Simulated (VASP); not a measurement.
**LiBr: a GW gap and what it depends on**

How far does the GW correction to the gap of LiBr depend on the settings? The starting structure is a measured crystal structure from the Crystallography Open Database. Cell and atoms stay as given.

Method: GW on LDA orbitals, with plane waves and PAW data sets made for GW, in VASP 6.6.1.

**1. Set-up**

Symmetry: Fm-3m, No. 225, cubic system. Conventional cell: a = 5.501 Å, b = 5.501 Å, c = 5.501 Å, α = 90.00°, β = 90.00°, γ = 90.00°. Br has 6 Li at 2.75 Å nearest. Li has 6 Br at 2.75 Å nearest. Farther neighbours and most contacts between anions are not listed.

As a file:

```xyz
2
Lattice="0.0000 2.7506 2.7506 2.7506 0.0000 2.7506 2.7506 2.7506 0.0000" Properties=species:S:1:pos:R:3 pbc="T T T"
Br    2.7506    2.7506    2.7506
Li    0.0000    0.0000    0.0000
```

**2. G0W0 (response cutoff 100 eV, 4×4×4 mesh)**

It reads the orbitals and their derivatives (WAVECAR and WAVEDER) of a run with the empty bands, which follows a ground-state run; neither is shown.

The input, INCAR:

```
SYSTEM = LiBr
PREC = Accurate
ENCUT = 300
ISMEAR = 0
SIGMA = 0.01
LREAL = .FALSE.
GGA = CA
NBANDS = 96
ALGO = EVGW0
NELMGW = 1
ENCUTGW = 100
NOMEGA = 40
PRECFOCK = Fast
NBANDSGW = 12
LWAVE = .FALSE.
LCHARG = .FALSE.
```

The input, POSCAR:

```
LiBr
1.0
    0.0000000000      2.7506500000      2.7506500000
    2.7506500000      0.0000000000      2.7506500000
    2.7506500000      2.7506500000      0.0000000000
Br Li
1 1
Direct
    0.5000000000      0.5000000000      0.5000000000
    0.0000000000      0.0000000000      0.0000000000
```

The input, KPOINTS:

```
Automatic mesh
0
Gamma
4 4 4
0 0 0
```

The projector-augmented-wave data sets are Br_GW and Li_GW (LDA family, release 64).

Command:

```sh
mpirun -np 4 vasp_std
```

Log:

```text
[banner, memory and clock lines left out]
running    4 mpi-ranks, on    1 nodes
 distrk:  each k-point on    4 cores,    1 groups
 distr:  one band on    1 cores,    4 groups

 POSCAR found type information on POSCAR BrLi
 POSCAR found :  2 types and       2 ions
|                                                                             |
|           W    W    AA    RRRRR   N    N  II  N    N   GGGG   !!!           |
|           W    W   A  A   R    R  NN   N  II  NN   N  G    G  !!!           |
|           W    W  A    A  R    R  N N  N  II  N N  N  G       !!!           |
|           W WW W  AAAAAA  RRRRR   N  N N  II  N  N N  G  GGG   !            |
|           WW  WW  A    A  R   R   N   NN  II  N   NN  G    G                |
|           W    W  A    A  R    R  N    N  II  N    N   GGGG   !!!           |
|                                                                             |
|     The default for ENCUTGWSOFT is different in this version of VASP.       |
|     please manually set ENCUTGWSOFT =100 in the INCAR file.                 |
|                                                                             |

 LDA part: xc-table for (Slater(with rela. corr.)+CA(PZ))
 , standard interpolation
 found WAVECAR, reading the header
 POSCAR, INCAR and KPOINTS ok, starting setup
 FFT: planning ... GRIDC
 FFT: planning ... GRID_SOFT
 FFT: planning ... GRID
 reading WAVECAR
 the WAVECAR file was read successfully
 initial charge from wavefunction
 available memory per node:     71.16 GB, setting MAXMEM to     72864

 The Fermi energy was updated, please check that it is located mid-gap
 values below the HOMO (VB) or above the LUMO (CB) will cause erroneous energies
 E-fermi :   2.2508

 calculate exact exchange contribution
 the WAVEDER file was read successfully
energies w=
    0.000    0.000    0.873    0.000    1.740    0.000    2.597    0.000
    3.441    0.000    4.269    0.000    5.079    0.000    5.871    0.000
    6.645    0.000    7.404    0.000    8.149    0.000    8.884    0.000
    9.611    0.000   10.335    0.000   11.060    0.000   11.790    0.000
   12.530    0.000   13.286    0.000   14.063    0.000   14.869    0.000
   15.712    0.000   16.601    0.000   17.547    0.000   18.564    0.000
   19.669    0.000   20.882    0.000   22.231    0.000   23.750    0.000
   25.486    0.000   27.501    0.000   29.883    0.000   32.755    0.000
   36.303    0.000   40.810    0.000   46.740    0.000   54.900    0.000
   66.830    0.000   85.881    0.000  120.979    0.000  206.517    0.000
 responsefunction array rank=     116
 LDA part: xc-table for (Slater(with rela. corr.)+CA(PZ))
 , standard interpolation

 min. memory requirement per mpi rank     71.9 MB, per node    287.5 MB

 allocating  10 responsefunctions rank=   116
 shmem allocating  40 responsefunctions rank=   116
 response function shared by NCSHMEM nodes    1
 Doing           10  frequencies on each core in blocks of           40
NQ=   1    0.0000    0.0000    0.0000,
|.........|.........|.........|.........|.........|.........|.........|.........
 performed         65000 updates of chi_q(r,r)
 total number of BLAS operations          6.69 Gflops
NQ=   2    0.2500    0.0000    0.0000,
|.........|.........|.........|.........|.........|.........|.........|.........
 performed        213000 updates of chi_q(r,r)
 total number of BLAS operations         17.41 Gflops
NQ=   3    0.5000    0.0000    0.0000,
|.........|.........|.........|.........|.........|.........|.........|.........
 performed        320000 updates of chi_q(r,r)
 total number of BLAS operations         24.35 Gflops
NQ=   4    0.2500    0.2500    0.0000,
|.........|.........|.........|.........|.........|.........|.........|.........
 performed        452000 updates of chi_q(r,r)
 total number of BLAS operations         31.82 Gflops
NQ=   5    0.5000    0.2500    0.0000,
|.........|.........|.........|.........|.........|.........|.........|.........
 performed        637000 updates of chi_q(r,r)
 total number of BLAS operations         44.92 Gflops
NQ=   6   -0.2500    0.2500    0.0000,
|.........|.........|.........|.........|.........|.........|.........|.........
 performed        799000 updates of chi_q(r,r)
 total number of BLAS operations         56.15 Gflops
NQ=   7    0.5000    0.5000    0.0000,
|.........|.........|.........|.........|.........|.........|.........|.........
 performed        896000 updates of chi_q(r,r)
 total number of BLAS operations         62.77 Gflops
NQ=   8   -0.2500    0.5000    0.2500,
|.........|.........|.........|.........|.........|.........|.........|.........
 performed       1030000 updates of chi_q(r,r)
 total number of BLAS operations         73.55 Gflops
 resolving degeneracies of screened two electron integrals

 calculate QP shifts <psi_nk| G(iteration)W_0 |psi_nk>: iteration 1
 entering main loop
```

Elapsed: 3.6 s, on 4 MPI ranks of Intel Xeon 6975P-C (Granite Rapids), shared host; peak memory 0.51 GiB; 12 s of CPU time.

Lines that name or quote the potential files are left out of all logs, and their timing lines are given in words.

Parts of OUTCAR (step 2):

```text
ion  position               nearest neighbor table
   1  0.500  0.500  0.500-   2 2.75   2 2.75   2 2.75   2 2.75   2 2.75   2 2.75
   2  0.000  0.000  0.000-   1 2.75   1 2.75   1 2.75   1 2.75   1 2.75   1 2.75

  LATTYP: Found a face centered cubic cell.
 ALAT       =     5.5013000000

 Subroutine GETGRP returns: Found 48 space group operations
 (whereof 48 operations were pure point group operations)

The static configuration has the point symmetry O_h .

 Found      8 irreducible k-points:

   k-points           NKPTS =      8   k-points in BZ     NKDIM =     64   number of bands    NBANDS=     96

   dimension x,y,z NGX =    24 NGY =   24 NGZ =   24
   dimension x,y,z NGXF=    48 NGYF=   48 NGZF=   48

   ENCUT  =  300.0 eV  22.05 Ry    4.70 a.u.   5.49  5.49  5.49*2*pi/ulx,y,z

   NELECT =       8.0000    total number of electrons

  energy-cutoff  :      300.00
  volume of cell :       41.62
      direct lattice vectors                 reciprocal lattice vectors
     0.000000000  2.750650000  2.750650000    -0.181775217  0.181775217  0.181775217
     2.750650000  0.000000000  2.750650000     0.181775217 -0.181775217  0.181775217
     2.750650000  2.750650000  0.000000000     0.181775217  0.181775217 -0.181775217

 k-points in reciprocal lattice and weights: Automatic mesh
   0.00000000  0.00000000  0.00000000       0.016
   0.25000000  0.00000000  0.00000000       0.125
   0.50000000  0.00000000  0.00000000       0.062
   0.25000000  0.25000000  0.00000000       0.094
   0.50000000  0.25000000  0.00000000       0.375
  -0.25000000  0.25000000  0.00000000       0.188
   0.50000000  0.50000000  0.00000000       0.047
  -0.25000000  0.50000000  0.25000000       0.094

 E-fermi :   2.2508

 QP shifts <psi_nk| G(iteration)W_0 |psi_nk>: iteration 1
 for sc-GW calculations column KS-energies equals QP-energies in previous step
 and V_xc(KS)=  KS-energies - (<T + V_ion + V_H > + <T+V_H+V_ion>^1  + <V_x>^1)
 k-point   1 :       0.0000    0.0000    0.0000
  band No.  KS-energies  QP-energies   sigma(KS)   V_xc(KS)     V^pw_x(r,r')   Z            occupation Imag(sigma)
      1     -13.5300     -14.6603     -15.3371     -13.7752     -22.0292       0.7237       2.0000       1.4911
      2      -0.0666      -1.2672     -14.7130     -13.1964     -16.6419       0.7916       2.0000       0.1087
      3      -0.0666      -1.2672     -14.7130     -13.1964     -16.6419       0.7916       2.0000       0.1087
      4      -0.0666      -1.2672     -14.7130     -13.1964     -16.6419       0.7916       2.0000       0.1087
      5       4.5682       5.6253      -7.2384      -8.5229      -3.8616       0.8229       0.0000      -0.0880
      6      10.2807      11.2887      -7.3884      -8.6343      -3.5905       0.8090       0.0000      -0.1202
      7      10.2807      11.2887      -7.3884      -8.6343      -3.5905       0.8090       0.0000      -0.1202
      8      10.2807      11.2887      -7.3884      -8.6343      -3.5905       0.8090       0.0000      -0.1202
    ...

 k-point   2 :       0.2500    0.0000    0.0000
  band No.  KS-energies  QP-energies   sigma(KS)   V_xc(KS)     V^pw_x(r,r')   Z            occupation Imag(sigma)
      1     -13.3026     -14.4136     -15.4440     -13.9582     -22.1051       0.7477       2.0000       1.4979
      2      -1.7887      -3.1564     -13.5195     -11.7687     -15.6722       0.7812       2.0000       0.1195
      3      -0.2063      -1.4314     -14.6632     -13.1167     -16.6121       0.7922       2.0000       0.1081
      4      -0.2063      -1.4314     -14.6632     -13.1167     -16.6121       0.7922       2.0000       0.1081
      5       5.6137       6.6999      -7.2185      -8.5458      -3.7823       0.8184       0.0000      -0.0942
      6       8.9140      10.0926      -6.7188      -8.1785      -2.9427       0.8074       0.0000      -0.1172
      7       8.9140      10.0926      -6.7188      -8.1785      -2.9427       0.8074       0.0000      -0.1172
      8       9.4551      10.5440      -7.8825      -9.2488      -3.9996       0.7970       0.0000      -0.1275
    ...

 k-point   3 :       0.5000    0.0000    0.0000
  band No.  KS-energies  QP-energies   sigma(KS)   V_xc(KS)     V^pw_x(r,r')   Z            occupation Imag(sigma)
      1     -13.0503     -14.1106     -15.5738     -14.1868     -22.2104       0.7644       2.0000       1.4896
      2      -3.0091      -4.5105     -13.0403     -11.0764     -15.5263       0.7645       2.0000       0.1449
      3      -0.3301      -1.5786     -14.6424     -13.0649     -16.6178       0.7915       2.0000       0.1087
      4      -0.3301      -1.5786     -14.6424     -13.0649     -16.6178       0.7915       2.0000       0.1087
      5       5.2720       6.3082      -6.8076      -8.0679      -3.4501       0.8222       0.0000      -0.0915
      6       7.8217       9.0009      -6.6074      -8.0560      -3.0123       0.8140       0.0000      -0.1036
      7       7.8217       9.0009      -6.6074      -8.0560      -3.0123       0.8140       0.0000      -0.1036
      8      11.4461      12.6611      -8.5107     -10.1050      -4.0358       0.7621       0.0000      -0.2049
    ...

 k-point   4 :       0.2500    0.2500    0.0000
  band No.  KS-energies  QP-energies   sigma(KS)   V_xc(KS)     V^pw_x(r,r')   Z            occupation Imag(sigma)
      1     -13.2199     -14.3213     -15.4831     -14.0265     -22.1354       0.7562       2.0000       1.4975
      2      -1.7092      -3.0492     -13.5271     -11.8194     -15.6298       0.7847       2.0000       0.1172
      3      -0.6991      -1.9760     -14.2587     -12.6470     -16.2698       0.7923       2.0000       0.1099
      4      -0.6991      -1.9760     -14.2587     -12.6470     -16.2698       0.7923       2.0000       0.1099
      5       6.8636       7.9693      -7.7711      -9.1391      -4.2161       0.8082       0.0000      -0.1003
      6       7.9678       8.8512      -6.8787      -7.9576      -3.3158       0.8188       0.0000      -0.1040
      7       8.0495       9.2573      -7.0041      -8.5020      -3.2853       0.8064       0.0000      -0.1097
      8      10.7435      11.9484      -7.2143      -8.7404      -3.0950       0.7895       0.0000      -0.1534
    ...

[... 4 further parts left out ...]
```

G0W0 (response cutoff 100 eV, 4×4×4 mesh): the quasiparticle gap on this mesh is 6.893 eV, +2.258 eV from the LDA gap on the same points, with 96 bands.

**3. G0W0 (response cutoff 160 eV, 4×4×4 mesh)**

It reads the orbitals and their derivatives (WAVECAR and WAVEDER) of a run with the empty bands, which follows a ground-state run; neither is shown.

Edit INCAR of step 2 so:

```diff
@@ -7,6 +7,6 @@
 GGA = CA
-NBANDS = 96
+NBANDS = 192
 ALGO = EVGW0
 NELMGW = 1
-ENCUTGW = 100
+ENCUTGW = 160
 NOMEGA = 40
```

POSCAR is that of step 2.

KPOINTS is that of step 2.

Command:

```sh
mpirun -np 4 vasp_std
```

Log:

```text
[banner, memory and clock lines left out]
running    4 mpi-ranks, on    1 nodes
[...]
|                                                                             |
|           W    W    AA    RRRRR   N    N  II  N    N   GGGG   !!!           |
|           W    W   A  A   R    R  NN   N  II  NN   N  G    G  !!!           |
|           W    W  A    A  R    R  N N  N  II  N N  N  G       !!!           |
|           W WW W  AAAAAA  RRRRR   N  N N  II  N  N N  G  GGG   !            |
|           WW  WW  A    A  R   R   N   NN  II  N   NN  G    G                |
|           W    W  A    A  R    R  N    N  II  N    N   GGGG   !!!           |
|                                                                             |
|     The default for ENCUTGWSOFT is different in this version of VASP.       |
|     please manually set ENCUTGWSOFT =160 in the INCAR file.                 |
|                                                                             |

 LDA part: xc-table for (Slater(with rela. corr.)+CA(PZ))
[...]
total number of BLAS operations        179.99 Gflops
NQ=   4    0.2500    0.2500    0.0000,
|.........|.........|.........|.........|.........|.........|.........|.........
 performed        914000 updates of chi_q(r,r)
 total number of BLAS operations        247.61 Gflops
NQ=   5    0.5000    0.2500    0.0000,
|.........|.........|.........|.........|.........|.........|.........|.........
 performed       1286000 updates of chi_q(r,r)
 total number of BLAS operations        357.53 Gflops
NQ=   6   -0.2500    0.2500    0.0000,
|.........|.........|.........|.........|.........|.........|.........|.........
 performed       1612000 updates of chi_q(r,r)
 total number of BLAS operations        453.87 Gflops
NQ=   7    0.5000    0.5000    0.0000,
|.........|.........|.........|.........|.........|.........|.........|.........
 performed       1809000 updates of chi_q(r,r)
 total number of BLAS operations        510.94 Gflops
NQ=   8   -0.2500    0.5000    0.2500,
|.........|.........|.........|.........|.........|.........|.........|.........
 performed       2080000 updates of chi_q(r,r)
 total number of BLAS operations        597.78 Gflops
 resolving degeneracies of screened two electron integrals

 calculate QP shifts <psi_nk| G(iteration)W_0 |psi_nk>: iteration 1
 entering main loop
[key lines of the parts left out:]
E-fermi :   2.2508
```

Run time: 7.8 s. Hardware: 4 MPI ranks; peak memory 0.69 GiB.

Parts of OUTCAR (step 3):

```text
 QP shifts <psi_nk| G(iteration)W_0 |psi_nk>: iteration 1
 for sc-GW calculations column KS-energies equals QP-energies in previous step
 and V_xc(KS)=  KS-energies - (<T + V_ion + V_H > + <T+V_H+V_ion>^1  + <V_x>^1)
 k-point   1 :       0.0000    0.0000    0.0000
  band No.  KS-energies  QP-energies   sigma(KS)   V_xc(KS)     V^pw_x(r,r')   Z            occupation Imag(sigma)
      1     -13.5300     -14.9112     -15.6939     -13.7752     -22.0292       0.7199       2.0000       1.4731
      2      -0.0666      -1.5134     -15.0225     -13.1964     -16.6419       0.7923       2.0000       0.1066
      3      -0.0666      -1.5134     -15.0225     -13.1964     -16.6419       0.7923       2.0000       0.1066
      4      -0.0666      -1.5134     -15.0225     -13.1964     -16.6419       0.7923       2.0000       0.1066
      5       4.5682       5.5310      -7.3486      -8.5229      -3.8616       0.8199       0.0000      -0.0845
      6      10.2807      11.2133      -7.4855      -8.6343      -3.5905       0.8119       0.0000      -0.1112
      7      10.2807      11.2133      -7.4855      -8.6343      -3.5905       0.8119       0.0000      -0.1112
      8      10.2807      11.2133      -7.4855      -8.6343      -3.5905       0.8119       0.0000      -0.1112
    ...

[... 1 part as in an earlier step ...]

[... 2 further parts left out ...]
[key lines of the parts left out:]
E-fermi :   2.2508
```

G0W0 (response cutoff 160 eV, 4×4×4 mesh): the quasiparticle gap on this mesh is 7.044 eV, +2.410 eV from the LDA gap on the same points, with 192 bands.

**4. G0W0 (response cutoff 240 eV, 4×4×4 mesh)**

It reads the orbitals and their derivatives (WAVECAR and WAVEDER) of a run with the empty bands, which follows a ground-state run; neither is shown.

Edit INCAR of step 3 so:

```diff
@@ -7,6 +7,6 @@
 GGA = CA
-NBANDS = 192
+NBANDS = 352
 ALGO = EVGW0
 NELMGW = 1
-ENCUTGW = 160
+ENCUTGW = 240
 NOMEGA = 40
```

POSCAR is that of step 3.

KPOINTS is that of step 3.

Command:

```sh
mpirun -np 4 vasp_std
```

Log:

```text
[banner, memory and clock lines left out]
running    4 mpi-ranks, on    1 nodes
[...]
|                                                                             |
|           W    W    AA    RRRRR   N    N  II  N    N   GGGG   !!!           |
|           W    W   A  A   R    R  NN   N  II  NN   N  G    G  !!!           |
|           W    W  A    A  R    R  N N  N  II  N N  N  G       !!!           |
|           W WW W  AAAAAA  RRRRR   N  N N  II  N  N N  G  GGG   !            |
|           WW  WW  A    A  R   R   N   NN  II  N   NN  G    G                |
|           W    W  A    A  R    R  N    N  II  N    N   GGGG   !!!           |
|                                                                             |
|     The default for ENCUTGWSOFT is different in this version of VASP.       |
|     please manually set ENCUTGWSOFT =240 in the INCAR file.                 |
|                                                                             |

 LDA part: xc-table for (Slater(with rela. corr.)+CA(PZ))
[...]
total number of BLAS operations       1141.45 Gflops
NQ=   4    0.2500    0.2500    0.0000,
|.........|.........|.........|.........|.........|.........|.........|.........
 performed       1681000 updates of chi_q(r,r)
 total number of BLAS operations       1625.14 Gflops
NQ=   5    0.5000    0.2500    0.0000,
|.........|.........|.........|.........|.........|.........|.........|.........
 performed       2366000 updates of chi_q(r,r)
 total number of BLAS operations       2311.93 Gflops
NQ=   6   -0.2500    0.2500    0.0000,
|.........|.........|.........|.........|.........|.........|.........|.........
 performed       2966000 updates of chi_q(r,r)
 total number of BLAS operations       2877.18 Gflops
NQ=   7    0.5000    0.5000    0.0000,
|.........|.........|.........|.........|.........|.........|.........|.........
 performed       3330000 updates of chi_q(r,r)
 total number of BLAS operations       3217.81 Gflops
NQ=   8   -0.2500    0.5000    0.2500,
|.........|.........|.........|.........|.........|.........|.........|.........
 performed       3829000 updates of chi_q(r,r)
 total number of BLAS operations       3735.38 Gflops
 resolving degeneracies of screened two electron integrals

 calculate QP shifts <psi_nk| G(iteration)W_0 |psi_nk>: iteration 1
 entering main loop
[key lines of the parts left out:]
E-fermi :   2.2508
```

Elapsed: 26 s, on 4 MPI ranks; peak memory 1.1 GiB.

OUTCAR, selected parts (step 4):

```text
 QP shifts <psi_nk| G(iteration)W_0 |psi_nk>: iteration 1
 for sc-GW calculations column KS-energies equals QP-energies in previous step
 and V_xc(KS)=  KS-energies - (<T + V_ion + V_H > + <T+V_H+V_ion>^1  + <V_x>^1)
 k-point   1 :       0.0000    0.0000    0.0000
  band No.  KS-energies  QP-energies   sigma(KS)   V_xc(KS)     V^pw_x(r,r')   Z            occupation Imag(sigma)
      1     -13.5300     -15.0802     -15.9176     -13.7752     -22.0292       0.7236       2.0000       1.3705
      2      -0.0666      -1.6578     -15.2223     -13.1964     -16.6419       0.7854       2.0000       0.0312
      3      -0.0666      -1.6578     -15.2223     -13.1964     -16.6419       0.7854       2.0000       0.0312
      4      -0.0666      -1.6578     -15.2223     -13.1964     -16.6419       0.7854       2.0000       0.0312
      5       4.5682       5.4695      -7.4293      -8.5229      -3.8616       0.8241       0.0000      -0.1369
      6      10.2807      11.1646      -7.5401      -8.6343      -3.5905       0.8078       0.0000      -0.1430
      7      10.2807      11.1646      -7.5401      -8.6343      -3.5905       0.8078       0.0000      -0.1430
      8      10.2807      11.1646      -7.5401      -8.6343      -3.5905       0.8078       0.0000      -0.1430
    ...

[... 1 part as in an earlier step ...]

[... 2 further parts left out ...]
[key lines of the parts left out:]
E-fermi :   2.2508
```

G0W0 (response cutoff 240 eV, 4×4×4 mesh): the quasiparticle gap on this mesh is 7.127 eV, +2.492 eV from the LDA gap on the same points, with 352 bands.

(Continued in part 2 of 2.)

[Lines on the potential files, build, host, timing and source positions are cut from VASP's logs without a mark.]

[Logs are printed without paths, hosts, clocks, repeated set-up lines and the standing remarks that a program may print on its own settings, such as how far it seeks lower states.]

[Hosts, paths, dates, database ids (printed as entryN), source tags and the programs' standing remarks are cut or masked in the printed files.]
